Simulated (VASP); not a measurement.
# CdAu (P-6m2) in VASP: a series of runs, part 2 of 2

VASP 6.6.1. Earlier steps stand in the parts before.

## 4. Single point, PBEsol

This run uses another cell than the first one, of 18.48 Å³/atom.

Input file INCAR:

```
ALGO = Normal
EDIFF = 1E-6
ENCUT = 630
GGA = PS
GGA_COMPAT = False
ISIF = 2
ISMEAR = 0
LASPH = True
LCHARG = False
LREAL = False
LWAVE = False
NBANDS = 26
NELM = 120
PREC = Accurate
SIGMA = 0.15
```

Input file KPOINTS:

```
k-points
0
Gamma
  18 18 10
```

Input file POSCAR:

```
CdAu
1.0
    3.1298000000      0.0000000000      0.0000000000
   -1.5649000000      2.7104863088      0.0000000000
    0.0000000000      0.0000000000      4.3561000000
Cd Au
1 1
Direct
    0.0000000000      0.0000000000      0.0000000000
    0.3333333333      0.6666666667      0.5000000000
```

Potentials or basis: VASP PAW PBE potentials, release 64 (Cd_sv_GW, Au_sv_GW).

Launch:

```
$ cat potpaw_PBE.64/Cd_sv_GW/POTCAR potpaw_PBE.64/Au_sv_GW/POTCAR > POTCAR
$ mpirun -np 1 vasp_std > vasp.out
```

OUTCAR:

```text
EDIFF = 1E-6
   ENCUT = 630
   GGA = PS
   ISIF = 2
   ISMEAR = 0
   LASPH = True
   LREAL = False
   NELM = 120
   PREC = Accurate

 ion  position               nearest neighbor table
   1  0.000  0.000  0.000-   2 2.83   2 2.83   2 2.83   2 2.83   2 2.83   2 2.83
   2  0.333  0.667  0.500-   1 2.83   1 2.83   1 2.83   1 2.83   1 2.83   1 2.83

  LATTYP: Found a hexagonal cell.
 ALAT       =     3.1298000000
 C/A-ratio  =     1.3918141734

  Lattice vectors:

 A1 = (   3.1298000000,   0.0000000000,   0.0000000000)
 A2 = (  -1.5649000000,   2.7104863088,   0.0000000000)
 A3 = (   0.0000000000,   0.0000000000,   4.3561000000)

Analysis of symmetry for initial positions (statically):
=====================================================================
 Subroutine PRICEL returns:
 Original cell was already a primitive cell.

 Routine SETGRP: Setting up the symmetry group for a
 hexagonal supercell.

 Subroutine GETGRP returns: Found 12 space group operations
 (whereof 12 operations were pure point group operations)
 out of a pool of 24 trial point group operations.

The static configuration has the point symmetry D_3h.

Analysis of symmetry for dynamics (positions and initial velocities):
=====================================================================
 Subroutine PRICEL returns:
 Original cell was already a primitive cell.

 Routine SETGRP: Setting up the symmetry group for a
 hexagonal supercell.

 Subroutine GETGRP returns: Found 12 space group operations
 (whereof 12 operations were pure point group operations)
 out of a pool of 24 trial point group operations.

The dynamic configuration has the point symmetry D_3h.

 Subroutine INISYM returns: Found 12 space group operations
 (whereof 12 operations are pure point group operations),
 and found     1 'primitive' translations

[... 100 lines left out ...]
   ISIF   =      2    stress and relaxation
   ISYM   =      2    0-nonsym 1-usesym 2-fastsym
   POTIM  = 0.5000    time-step for ionic-motion
   TEBEG  =    0.0;   TEEND  =   0.0 temperature during run
   PSTRESS=    0.0 pullay stress
   NELECT =      39.0000    total number of electrons
   NUPDOWN=      -1.0000    fix difference up-down
   EMIN   =  10.00;   EMAX   =-10.00  energy-range for DOS
   EFERMI =   0.00;   METHOD = LEGACY
   ISMEAR =     0;   SIGMA  =   0.15  broadening in eV -4-tet -1-fermi 0-gaus
   EFERMI_NEDOS =   21; number of points for ismear=-14 and -15
   IALGO  =     38    algorithm
   IMIX   =      4    mixing-type and parameters
     AMIX     =   0.40;   BMIX     =  1.00
     AMIX_MAG =   1.60;   BMIX_MAG =  1.00
  volume/ion in A,a.u.               =      18.48       124.69
  Fermi-wavevector in a.u.,A,eV,Ry     =   1.666771  3.149740 37.798673  2.778124
  Thomas-Fermi vector in A             =   2.752909
   LORBIT       =      0    0 simple, 1 ext, 2 COOP (PROOUT), +10 PAW based schemes
   GGA     = PS    functional components
   LHFCALC =     F    Hartree Fock is set to
   AEXX    =    0.0000 exact exchange contribution
   IVDW    =     0    specifies the selected vdW correction
   LEPSILON=     F    determine dielectric tensor
   LRPA    =     F    only Hartree local field effects (RPA)
 non-spin polarized calculation
 Gauss-broadening in eV      SIGMA  =   0.15
  energy-cutoff  :      630.00
  volume of cell :       36.95
 maximum number of plane-waves:      1346
 NGX is ok and might be reduce to    28
   NGX = 13   NGY = 13   NGZ = 17

 number of electron      38.9999998 magnetization

 Free energy of the ion-electron system (eV)
  ---------------------------------------------------
  ext. energy  EPLUGINS =         0.00000000
  ---------------------------------------------------
  free energy    TOTEN  =        -4.81723201 eV

  energy without entropy =       -4.81086085  energy(sigma->0) =       -4.81404643

 E-fermi :   7.7153     XC(G=0): -12.6717

 val. band max:        7.7113275780   @ k =   0.4444   0.0000   0.1000
 cond. band min:       7.7284446429   @ k =   0.0556   0.0556   0.0000
 fundamental gap:      0.0171170649
 Fermi energy:         7.7152898210

 k-point     1 :       0.0000    0.0000    0.0000
  band No.  band energies     occupation
      1     -98.1939      2.00000
      2     -94.9768      2.00000
      3     -56.0484      2.00000
      4     -56.0484      2.00000
      5     -56.0346      2.00000
      6     -49.5452      2.00000
[... 685 lines left out ...]
     25      18.0128      0.00000
     26      21.0638      0.00000

 [... further k-points ...]
[... 5 lines left out ...]
  --------------------------------------------------------------------------------------
  -------------------------------------------------------------------------------------
  Total       -0.1078193     -0.1078193      0.7332601      0.0000000     -0.0000000      0.0000000
  in kB       -4.6746105     -4.6746105     31.7912073      0.0000000     -0.0000000      0.0000000
  external PRESSURE =       7.4806621 kB  Pullay stress =       0.0000000 kB

 VOLUME and BASIS-vectors are now :
 -----------------------------------------------------------------------------
  energy-cutoff  :      630.00
  volume of cell :       36.95
      direct lattice vectors                 reciprocal lattice vectors
     3.129800000  0.000000000  0.000000000     0.319509234  0.184468742  0.000000000
    -1.564900000  2.710486309  0.000000000     0.000000000  0.368937484  0.000000000
     0.000000000  0.000000000  4.356100000     0.000000000  0.000000000  0.229563141

 POSITION                                       TOTAL-FORCE (eV/Angst)
 -----------------------------------------------------------------------------------
      0.00000      0.00000      0.00000         0.000000     -0.000000      0.000000
     -0.00000      1.80699      2.17805        -0.000000      0.000000      0.000000
 -----------------------------------------------------------------------------------
    total drift:                                0.000001     -0.000000     -0.000000

  FREE ENERGIE OF THE ION-ELECTRON SYSTEM (eV)
  ---------------------------------------------------
  free  energy   TOTEN  =        -4.8172320072 eV

  energy  without entropy=       -4.8108608523  energy(sigma->0) =       -4.81404643
```

OSZICAR:

```text
N       E                     dE             d eps       ncg     rms          rms(c)
DAV:   1     0.103922520727E+04    0.10392E+04   -0.24272E+04 12682   0.275E+03
DAV:   2     0.135969626913E+03   -0.90326E+03   -0.87205E+03 11988   0.101E+03
DAV:   3     0.328438591492E+01   -0.13269E+03   -0.12682E+03 17882   0.458E+02
DAV:   4    -0.623547515699E+01   -0.95199E+01   -0.94565E+01 18792   0.138E+02
DAV:   5    -0.659447271821E+01   -0.35900E+00   -0.35886E+00 18456   0.251E+01    0.374E+01
DAV:   6    -0.490607730304E+01    0.16884E+01   -0.95328E+00 20694   0.469E+01    0.183E+01
DAV:   7    -0.482820971622E+01    0.77868E-01   -0.56664E-01 20288   0.177E+01    0.869E+00
DAV:   8    -0.481864658105E+01    0.95631E-02   -0.50693E-02 17194   0.326E+00    0.188E+00
DAV:   9    -0.481739106734E+01    0.12555E-02   -0.10755E-02 18446   0.255E+00    0.371E-01
DAV:  10    -0.481725003818E+01    0.14103E-03   -0.13240E-03 18322   0.719E-01    0.157E-01
DAV:  11    -0.481723189179E+01    0.18146E-04   -0.11711E-04 20128   0.269E-01    0.147E-02
DAV:  12    -0.481723242542E+01   -0.53363E-06   -0.10298E-05 15926   0.449E-02    0.129E-02
DAV:  13    -0.481723200722E+01    0.41820E-06   -0.81673E-07  8214   0.223E-02
   1 F= -.48172320E+01 E0= -.48140464E+01  d E =-.637115E-02
```

stdout:

```text
POSCAR found type information on POSCAR CdAu
 POSCAR found :  2 types and       2 ions
 scaLAPACK will be used
 -----------------------------------------------------------------------------
|                                                                             |
|                                                                             |
|     You enforced a specific xc type in the INCAR file but a different       |
|     I HOPE YOU KNOW WHAT YOU ARE DOING!                                     |
|                                                                             |
 -----------------------------------------------------------------------------

 LDA part: xc-table for (Slater+PW92), standard interpolation
 POSCAR, INCAR and KPOINTS ok, starting setup
 FFT: planning ... GRIDC
 FFT: planning ... GRID_SOFT
 FFT: planning ... GRID
 WAVECAR not read
 entering main loop
```

Run time: 2.6 min. Hardware: 1 thread of AMD EPYC 9R45 (Zen 5), shared host; peak memory 0.43 GiB.

Results:

```
Free energy            : -4.8172 eV
Pressure               : 0.7 GPa
Band gap on the k mesh : zero (an odd number of electrons rules out a gap without spin polarisation)
```

Stress tensor (GPa, compression positive):
```
-0.47  0.00  0.00
 0.00 -0.47  0.00
 0.00  0.00  3.18
```

Caveat: the PAW data sets were made with another functional, which shifts forces and pressure a little; spin-orbit coupling is left out, which moves the levels of the heavy elements.

## 5. Single point, PBEsol

This run uses another cell than the first one, of 19.00 Å³/atom.

Input file INCAR:

```
SYSTEM = CdAu
PREC = Accurate ; ENCUT = 630
EDIFF = 1E-6 ; ISMEAR = 0
SIGMA = 0.15 ; LREAL = .FALSE.
LASPH = .TRUE. ; NELM = 120
ALGO = Normal ; ISIF = 2
LWAVE = .FALSE. ; LCHARG = .TRUE.
GGA = PS ; LELF = .TRUE.
LVHAR = .TRUE. ; NBANDS = 26
GGA_COMPAT = .FALSE.
```

Input file KPOINTS:

```
regular mesh
0
G
  18 18 10
  0 0 0
```

POSCAR, as its differences from that of step 4:

```diff
@@ -4,3 +4,3 @@
    -1.5649000000      2.7104863088      0.0000000000
-    0.0000000000      0.0000000000      4.3561000000
+    0.0000000000      0.0000000000      4.4788000000
 Cd Au
```

Potentials or basis: VASP PAW PBE potentials, release 64 (Cd_sv_GW, Au_sv_GW).

Launch:

```
$ cat potpaw_PBE.64/Cd_sv_GW/POTCAR potpaw_PBE.64/Au_sv_GW/POTCAR > POTCAR
$ mpirun -np 1 vasp_std > vasp.out
```

OUTCAR:

```text
SYSTEM = CdAu
   PREC = Accurate
   ENCUT = 630
   EDIFF = 1E-6
   ISMEAR = 0
   LREAL = .FALSE.
   LASPH = .TRUE.
   NELM = 120
   ISIF = 2
   GGA = PS

 ion  position               nearest neighbor table
   1  0.000  0.000  0.000-   2 2.88   2 2.88   2 2.88   2 2.88   2 2.88   2 2.88
   2  0.333  0.667  0.500-   1 2.88   1 2.88   1 2.88   1 2.88   1 2.88   1 2.88

  LATTYP: Found a hexagonal cell.
 ALAT       =     3.1298000000
 C/A-ratio  =     1.4310179564

  Lattice vectors:

 A1 = (   3.1298000000,   0.0000000000,   0.0000000000)
 A2 = (  -1.5649000000,   2.7104863088,   0.0000000000)
[... 190 lines left out ...]
      5     -56.3529      2.00000
      6     -49.7957      2.00000
[... 685 lines left out ...]
     25      17.2936      0.00000
     26      20.4333      0.00000

 [... further k-points ...]
[... 5 lines left out ...]
  --------------------------------------------------------------------------------------
  -------------------------------------------------------------------------------------
  Total       -0.7755407     -0.7755407     -0.5509147      0.0000000      0.0000000     -0.0000000
  in kB      -32.7031568    -32.7031568    -23.2310852      0.0000000      0.0000000     -0.0000000
  external PRESSURE =     -29.5457996 kB  Pullay stress =       0.0000000 kB

 VOLUME and BASIS-vectors are now :
 -----------------------------------------------------------------------------
  energy-cutoff  :      630.00
  volume of cell :       37.99
      direct lattice vectors                 reciprocal lattice vectors
     3.129800000  0.000000000  0.000000000     0.319509234  0.184468742  0.000000000
    -1.564900000  2.710486309  0.000000000     0.000000000  0.368937484  0.000000000
     0.000000000  0.000000000  4.478800000     0.000000000  0.000000000  0.223274091

 POSITION                                       TOTAL-FORCE (eV/Angst)
 -----------------------------------------------------------------------------------
      0.00000      0.00000      0.00000         0.000000     -0.000000      0.000000
     -0.00000      1.80699      2.23940        -0.000000      0.000000      0.000000
 -----------------------------------------------------------------------------------
    total drift:                                0.000001     -0.000000     -0.000000

  FREE ENERGIE OF THE ION-ELECTRON SYSTEM (eV)
  ---------------------------------------------------
  free  energy   TOTEN  =        -4.8208042247 eV

  energy  without entropy=       -4.8148829477  energy(sigma->0) =       -4.81784359
```

OSZICAR:

```text
N       E                     dE             d eps       ncg     rms          rms(c)
DAV:   1     0.104067413895E+04    0.10407E+04   -0.24403E+04 12530   0.272E+03
DAV:   2     0.136782157084E+03   -0.90389E+03   -0.87275E+03 12018   0.100E+03
DAV:   3     0.353031061358E+01   -0.13325E+03   -0.12750E+03 17922   0.454E+02
DAV:   4    -0.620310281449E+01   -0.97334E+01   -0.96499E+01 18656   0.139E+02
DAV:   5    -0.658799791162E+01   -0.38490E+00   -0.38470E+00 18638   0.261E+01    0.354E+01
DAV:   6    -0.491884914798E+01    0.16691E+01   -0.99054E+00 20700   0.464E+01    0.177E+01
DAV:   7    -0.483219414209E+01    0.86655E-01   -0.59412E-01 20328   0.174E+01    0.850E+00
DAV:   8    -0.482255274156E+01    0.96414E-02   -0.53902E-02 17496   0.337E+00    0.194E+00
DAV:   9    -0.482100426212E+01    0.15485E-02   -0.12782E-02 18536   0.266E+00    0.388E-01
DAV:  10    -0.482082042038E+01    0.18384E-03   -0.14874E-03 18172   0.752E-01    0.159E-01
DAV:  11    -0.482080402171E+01    0.16399E-04   -0.12468E-04 20430   0.269E-01    0.190E-02
DAV:  12    -0.482080422474E+01   -0.20304E-06   -0.96635E-06 15462   0.439E-02
   1 F= -.48208042E+01 E0= -.48178436E+01  d E =-.592128E-02
```

It took 3.9 min on 1 thread of Intel Xeon Platinum 8259CL at 2.50GHz (Skylake/Cascade Lake), shared host; peak memory 0.47 GiB.

What came out:

* Free energy: -4.8208 eV
* Pressure: -3.0 GPa
* Band gap on the k mesh: zero (an odd number of electrons rules out a gap without spin polarisation)

Caveat: the PAW data sets were made with another functional, which shifts forces and pressure a little; spin-orbit coupling is left out, which moves the levels of the heavy elements.

## 6. Summary

```csv
cell,gap on the mesh (eV),pressure (GPa)
"a = 2.928, b = 2.928, c = 4.233 Å, angles 90.0, 90.0, 120.0°, 2 atoms",none,28.5
"a = 3.180, b = 3.180, c = 4.356 Å, angles 90.0, 90.0, 120.0°, 2 atoms",none,-2.1
"a = 3.130, b = 3.130, c = 4.356 Å, angles 90.0, 90.0, 120.0°, 2 atoms",none,0.7
"a = 3.130, b = 3.130, c = 4.479 Å, angles 90.0, 90.0, 120.0°, 2 atoms",none,-3.0
```

Alike in all rows: task single point; level PBEsol; potentials or basis VASP PAW PBE potentials, release 64 (Cd_sv_GW, Au_sv_GW); no spin polarisation; k mesh 18 × 18 × 10; cutoff (eV) 630; smearing gaussian 0.15 eV.

Caveats: the PAW data sets were made with another functional, which shifts forces and pressure a little; spin-orbit coupling is left out, which moves the levels of the heavy elements; the stress differs along the axes, from 25 to 35 GPa (at least some runs).

Absolute energies hang on the potentials; compare differences alone.

The gap in the log of VASP goes by the Fermi energy; the results here count the filled bands.